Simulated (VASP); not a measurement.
# Cu2AgO4 in VASP: settings compared, part 2 of 2

VASP 6.6.1. The steps go on from the part before.

### 4 Relaxation of the atoms, PBEsol+D3(BJ)

INCAR

```
PREC = Accurate ; ENCUT = 520
EDIFF = 1E-6 ; ISMEAR = -1
SIGMA = 0.05 ; LREAL = False
LASPH = True ; NELM = 60
ALGO = Normal ; ISIF = 2
LWAVE = False ; LCHARG = False
LDIPOL = True ; IDIPOL = 3
DIPOL = 0.5 0.5 0.500 ; GGA = PS
IVDW = 12 ; IBRION = 2
NSW = 40 ; EDIFFG = -0.02
```

KPOINTS

```
regular mesh
0
Gamma
  7 7 1
```

POSCAR

```
Cu2AgO4
1.0
    3.0391009506      0.0000000000      0.0000000000
   -1.5195504753      2.6319386279      0.0000000000
    0.0000000000      0.0000000000     23.2589217760
O Cu Ag
4 2 1
Selective dynamics
Direct
    0.0000000000      0.0000000000      0.3224569080  F F F
    0.6666666667      0.3333333333      0.4111218855  F F F
    0.6666666666      0.3333333333      0.5888781145  T T T
    0.3333333333      0.6666666667      0.6775430920  T T T
    0.3333333333      0.6666666667      0.3667893968  F F F
    0.0000000000      0.0000000000      0.6332106032  T T T
    0.6666666667      0.3333333333      0.5000000000  T T T
```

Potentials or basis: VASP PAW PBE potentials, release 64 (O, Cu, Ag).

Started as:

```
$ cat potpaw_PBE.64/O/POTCAR potpaw_PBE.64/Cu/POTCAR potpaw_PBE.64/Ag/POTCAR > POTCAR
$ mpirun -np 1 vasp_std > vasp.out
```

OUTCAR:

```text
PREC = Accurate
   ENCUT = 520
   EDIFF = 1E-6
   ISMEAR = -1
   LREAL = False
   LASPH = True
   NELM = 60
   ISIF = 2
   GGA = PS
   IVDW = 12
   IBRION = 2
   NSW = 40
   EDIFFG = -0.02
 IVDW          = 12

 ion  position               nearest neighbor table
   1  0.000  0.000  0.322-   5 2.04   5 2.04   5 2.04
   2  0.667  0.333  0.411-   5 2.04   5 2.04   5 2.04   7 2.07
   3  0.667  0.333  0.589-   6 2.04   6 2.04   6 2.04   7 2.07
   4  0.333  0.667  0.678-   6 2.04   6 2.04   6 2.04
   5  0.333  0.667  0.367-   2 2.04   2 2.04   2 2.04   1 2.04   1 2.04   1 2.04
   6  0.000  0.000  0.633-   3 2.04   3 2.04   3 2.04   4 2.04   4 2.04   4 2.04
   7  0.667  0.333  0.500-   2 2.07   3 2.07

  LATTYP: Found a hexagonal cell.
 ALAT       =     3.0391009506
 C/A-ratio  =     7.6532244746

  Lattice vectors:

 A1 = (   3.0391009506,   0.0000000000,   0.0000000000)
 A2 = (  -1.5195504753,   2.6319386279,   0.0000000000)
 A3 = (   0.0000000000,   0.0000000000,  23.2589217760)

Analysis of symmetry for initial positions (statically):
=====================================================================
 Subroutine PRICEL returns:
 Original cell was already a primitive cell.

 Routine SETGRP: Setting up the symmetry group for a
 hexagonal supercell.

 Subroutine GETGRP returns: Found 12 space group operations
 (whereof  6 operations were pure point group operations)
 out of a pool of 24 trial point group operations.

The static configuration has the point symmetry C_3v.
 The point group associated with its full space group is D_3d.

Analysis of symmetry for dynamics (positions and initial velocities):
=====================================================================
 Subroutine PRICEL returns:
 Original cell was already a primitive cell.

 Routine SETGRP: Setting up the symmetry group for a
 hexagonal supercell.

 Subroutine GETGRP returns: Found 12 space group operations
 (whereof  6 operations were pure point group operations)
 out of a pool of 24 trial point group operations.

The dynamic configuration has the point symmetry C_3v.
 The point group associated with its full space group is D_3d.

[... 145 lines left out ...]

 number of electron      57.0000035 magnetization

 Free energy of the ion-electron system (eV)
  ---------------------------------------------------
  ext. energy  EPLUGINS =         0.00000000
  ---------------------------------------------------
  free energy    TOTEN  =       -33.71713350 eV

  energy without entropy =      -33.63665499  energy(sigma->0) =      -33.67689424

------------------------ aborting loop because EDIFF is reached ----------------------------------------

 Edisp (eV)   -1.05801

 E8    (eV) :    -0.6572
[... 120 lines left out ...]
  FREE ENERGIE OF THE ION-ELECTRON SYSTEM (eV)
  ---------------------------------------------------
  free  energy   TOTEN  =       -34.9410453639 eV

  energy  without entropy=      -34.8713596013  energy(sigma->0) =      -34.90620248

 vacuum level on the upper side and lower side of the slab       (xc-potential included)        -0.524        -0.074

 dipolmoment           0.000000      0.000000      0.063948 electrons x Angstroem

[... ionic steps 4 to 15 ...]

--------------------------------------- Ionic step       16  -------------------------------------------

 number of electron      57.0000043 magnetization

------------------------ aborting loop because EDIFF is reached ----------------------------------------
[... 85 lines left out ...]
--------------------------------------- Ionic step       18  -------------------------------------------

 number of electron      57.0000042 magnetization

 dipolmoment           0.000000      0.000000     -0.022138 electrons x Angstroem

 Free energy of the ion-electron system (eV)
  ---------------------------------------------------
  ext. energy  EPLUGINS =         0.00000000
  ---------------------------------------------------
  free energy    TOTEN  =       -33.95879000 eV

  energy without entropy =      -33.89238091  energy(sigma->0) =      -33.92558546

 E-fermi :  -2.7677     XC(G=0):  -5.3770

 val. band max:       -2.8466918012   @ k =   0.4286   0.1429   0.0000
 cond. band min:      -2.7473767104   @ k =   0.2857   0.2857   0.0000
 fundamental gap:      0.0993150909
 Fermi energy:        -2.7677485328

 k-point     1 :       0.0000    0.0000    0.0000
  band No.  band energies     occupation
      1     -22.0433      2.00000
      2     -21.4970      2.00000
      3     -19.9838      2.00000
      4     -19.7637      2.00000
      5      -9.5486      2.00000
      6      -8.5039      2.00000
[... 285 lines left out ...]
     33       4.3925      0.00000
     34       5.9062      0.00000

------------------------ aborting loop because EDIFF is reached ----------------------------------------

 vacuum level on the upper side and lower side of the slab       (xc-potential included)        -0.285         0.186

 Edisp (eV)   -1.07987

 E8    (eV) :    -0.6709

  FORCE on cell =-STRESS in cart. coord.  units (eV):
  Direction    XX          YY          ZZ          XY          YZ          ZX
  --------------------------------------------------------------------------------------
  -------------------------------------------------------------------------------------
  Total      -6.30098    -6.30098    -2.78621     0.00000     0.00000    -0.00000
  in kB     -54.26352   -54.26352   -23.99459     0.00000     0.00000    -0.00000
  external pressure =      -44.17 kB  Pullay stress =        0.00 kB
[... 22 lines left out ...]
  FREE ENERGIE OF THE ION-ELECTRON SYSTEM (eV)
  ---------------------------------------------------
  free  energy   TOTEN  =       -35.0386637813 eV

  energy  without entropy=      -34.9722546944  energy(sigma->0) =      -35.00545924

 reached required accuracy - stopping structural energy minimisation

 vacuum level on the upper side and lower side of the slab         4.827         5.315
```

OSZICAR:

```text
N       E                     dE             d eps       ncg     rms          rms(c)
DAV:   1     0.649682110003E+03    0.64968E+03   -0.25479E+04   544   0.172E+03
DAV:   2     0.752960082815E+02   -0.57439E+03   -0.54290E+03   646   0.417E+02
DAV:   3    -0.405953370561E+02   -0.11589E+03   -0.11239E+03   836   0.202E+02
[... 280 lines left out ...]
DAV:   4    -0.339587933722E+02    0.60517E-05   -0.53875E-04   906   0.203E-01    0.228E-02
DAV:   5    -0.339587891779E+02    0.41943E-05   -0.27660E-05   808   0.101E-01    0.126E-02
DAV:   6    -0.339587912584E+02   -0.20805E-05   -0.28626E-05   704   0.759E-02    0.140E-02
DAV:   7    -0.339587898837E+02    0.13747E-05   -0.17861E-05   366   0.397E-02    0.597E-03
DAV:   8    -0.339587900016E+02   -0.11791E-06   -0.32686E-06   330   0.190E-02
  18 F= -.35038664E+02 E0= -.35005459E+02  d E =-.292656E-04
```

CONTCAR:

```text
Cu2AgO4
   1.00000000000000
     3.0391009506000000    0.0000000000000000    0.0000000000000000
    -1.5195504753000000    2.6319386278999999    0.0000000000000000
     0.0000000000000000    0.0000000000000000   23.2589217760000011
  O               Cu              Ag
     4     2     1
Selective dynamics
Direct
     0.0000000000000000    0.0000000000000000    0.3224569079999995   F   F   F
     0.6666666667000030    0.3333333332999970    0.4111218855000018   F   F   F
     0.6666666666000012    0.3333333332999970    0.5840665134083952   T   T   T
     0.3333333332999970    0.6666666667000030    0.6611051254249858   T   T   T
     0.3333333332999970    0.6666666667000030    0.3667893968000016   F   F   F
     0.0000000000000000    0.0000000000000000    0.6259997392921406   T   T   T
     0.6666666667000030    0.3333333332999970    0.4974505401402489   T   T   T

  0.00000000E+00  0.00000000E+00  0.00000000E+00
  0.00000000E+00  0.00000000E+00  0.00000000E+00
  0.00000000E+00  0.00000000E+00  0.00000000E+00
  0.00000000E+00  0.00000000E+00  0.00000000E+00
  0.00000000E+00  0.00000000E+00  0.00000000E+00
  0.00000000E+00  0.00000000E+00  0.00000000E+00
  0.00000000E+00  0.00000000E+00  0.00000000E+00
```

It took 17 min on 1 thread of Intel Xeon Platinum 8259CL at 2.50GHz (Skylake/Cascade Lake), shared host; peak memory 0.36 GiB.

What came out:

```
Free energy                : -35.0387 eV
Energy gained by relaxing  : 37.6 meV/atom
Ionic steps                : 18
Band gap on the k mesh     : none (metal or under the smearing width)
Dispersion energy per atom : -0.154 eV
```

The path:
| step | energy change (eV) | largest force (eV/Å) | pressure (GPa) |
| --- | --- | --- | --- |
| 1 | 0.0000 | 1.7938 | -7.22 |
| 2 | -0.1405 | 1.7872 | -6.72 |
| 3 | -0.1659 | 1.7841 | -6.30 |
| 4 | -0.1899 | 1.7833 | -6.08 |
| 5 | -0.1998 | 1.7803 | -5.78 |
| 6 | -0.2132 | 1.7816 | -5.66 |
| 7 | -0.2277 | 1.7889 | -5.31 |
| 8 | -0.2364 | 1.7896 | -5.24 |
| 9 | -0.2551 | 1.7918 | -5.01 |
| 10 | -0.2534 | 1.7939 | -4.40 |
| 11 | -0.2613 | 1.7933 | -4.75 |
| 12 | -0.2613 | 1.7932 | -4.72 |
| 13 | -0.2625 | 1.7942 | -4.65 |
| 14 | -0.2630 | 1.7945 | -4.55 |
| 15 | -0.2630 | 1.7956 | -4.49 |
| 16 | -0.2635 | 1.7948 | -4.48 |
| 17 | -0.2635 | 1.7956 | -4.45 |
| 18 | -0.2635 | 1.7943 | -4.42 |

Final structure:
```xyz
7
Lattice="3.0391 0.0000 0.0000 -1.5196 2.6319 0.0000 0.0000 0.0000 23.2589" Properties=species:S:1:pos:R:3 pbc="T T T"
O     0.0000    0.0000    7.5000
O     1.5195    0.8773    9.5623
O     1.5195    0.8773   13.5848
O     0.0000    1.7546   15.3766
Cu    0.0000    1.7546    8.5311
Cu    0.0000    0.0000   14.5601
Ag    1.5195    0.8773   11.5702
```

Caveat: the PAW data sets were made with another functional, which shifts forces and pressure a little; an odd number of electrons without spin polarisation forces a metal; a magnetic or distorted state may lie lower; the run has no spin polarisation; semilocal functionals often make such compounds metallic where correlation or magnetic order opens a gap, which also shifts bond lengths. With open d or f shells a metallic result of PBEsol can be an artefact of self-interaction; +U or a hybrid may open a gap.

### 5 Relaxation of the atoms, PBEsol+D4

Changes to INCAR since step 4:

```diff
@@ -8,3 +8,3 @@
 DIPOL = 0.5 0.5 0.500 ; GGA = PS
-IVDW = 12 ; IBRION = 2
+IVDW = 13 ; IBRION = 2
 NSW = 40 ; EDIFFG = -0.02
```

KPOINTS is that of step 4.

POSCAR is that of step 4.

Started as:

```
$ cat potpaw_PBE.64/O/POTCAR potpaw_PBE.64/Cu/POTCAR potpaw_PBE.64/Ag/POTCAR > POTCAR
$ mpirun -np 1 vasp_std > vasp.out
```

Run time: 16 min. Hardware: 1 thread of Intel Xeon Platinum 8259CL at 2.50GHz (Skylake/Cascade Lake), shared host; peak memory 0.35 GiB.

It converged, with:

```yaml
Free_energy: -34.8247 eV
Energy_gained_by_relaxing: 37.2 meV/atom
Ionic_steps: 16
Band_gap_on_the_k_mesh: none (metal or under the smearing width)
Dispersion_energy_per_atom: -0.124 eV
```

The path:
| step | energy change (eV) | largest force (eV/Å) | pressure (GPa) |
| --- | --- | --- | --- |
| 1 | 0.0000 | 1.7929 | -7.01 |
| 2 | -0.1413 | 1.7863 | -6.51 |
| 3 | -0.1664 | 1.7829 | -6.10 |
| 4 | -0.1896 | 1.7823 | -5.88 |
| 5 | -0.1992 | 1.7792 | -5.58 |
| 6 | -0.2121 | 1.7806 | -5.46 |
| 7 | -0.2250 | 1.7871 | -5.13 |
| 8 | -0.2332 | 1.7884 | -5.06 |
| 9 | -0.2513 | 1.7907 | -4.85 |
| 10 | -0.2545 | 1.7936 | -4.26 |
| 11 | -0.2589 | 1.7931 | -4.54 |
| 12 | -0.2589 | 1.7928 | -4.52 |
| 13 | -0.2597 | 1.7928 | -4.42 |
| 14 | -0.2604 | 1.7938 | -4.28 |
| 15 | -0.2605 | 1.7936 | -4.30 |
| 16 | -0.2605 | 1.7930 | -4.24 |

Final structure:
```
O Cu Ag
1.0
     3.03910    0.00000    0.00000
    -1.51955    2.63194    0.00000
     0.00000    0.00000   23.25892
O Cu Ag
4 2 1
Direct
  0.00000 0.00000 0.32246
  0.66667 0.33333 0.41112
  0.66667 0.33333 0.58413
  0.33333 0.66667 0.66131
  0.33333 0.66667 0.36679
  0.00000 0.00000 0.62627
  0.66667 0.33333 0.49753
```

Levels at points of the mesh, in eV from the Fermi level:
| k point | band 25 | band 26 | band 27 | band 28 | band 29 | band 30 | band 31 | band 32 |
| --- | --- | --- | --- | --- | --- | --- | --- | --- |
| (0.00, 0.00, 0.00) | -1.26 | -1.26 | -1.20 | 0.52 | 0.52 | 0.67 | 0.67 | 2.49 |

Caveat: the PAW data sets were made with another functional, which shifts forces and pressure a little; an odd number of electrons without spin polarisation forces a metal; a magnetic or distorted state may lie lower; the run has no spin polarisation; semilocal functionals often make such compounds metallic where correlation or magnetic order opens a gap, which also shifts bond lengths. With open d or f shells a metallic result of PBEsol can be an artefact of self-interaction; +U or a hybrid may open a gap.

### 6 The runs side by side

```tsv
level	gap on the mesh (eV)
PBEsol	none
PBEsol+D3	none
PBEsol+D3(BJ)	none
PBEsol+D4	none
```

Alike in all rows: task relaxation of the atoms; potentials or basis VASP PAW PBE potentials, release 64 (O, Cu, Ag); no spin polarisation; cell atoms relaxed; k mesh 7 × 7 × 1; cutoff (eV) 520; smearing fermi-dirac 0.05 eV.

Caveats: the PAW data sets were made with another functional, which shifts forces and pressure a little; an odd number of electrons without spin polarisation forces a metal; a magnetic or distorted state may lie lower; the run has no spin polarisation; semilocal functionals often make such compounds metallic where correlation or magnetic order opens a gap, which also shifts bond lengths.

Absolute energies hang on the potentials; compare differences alone.
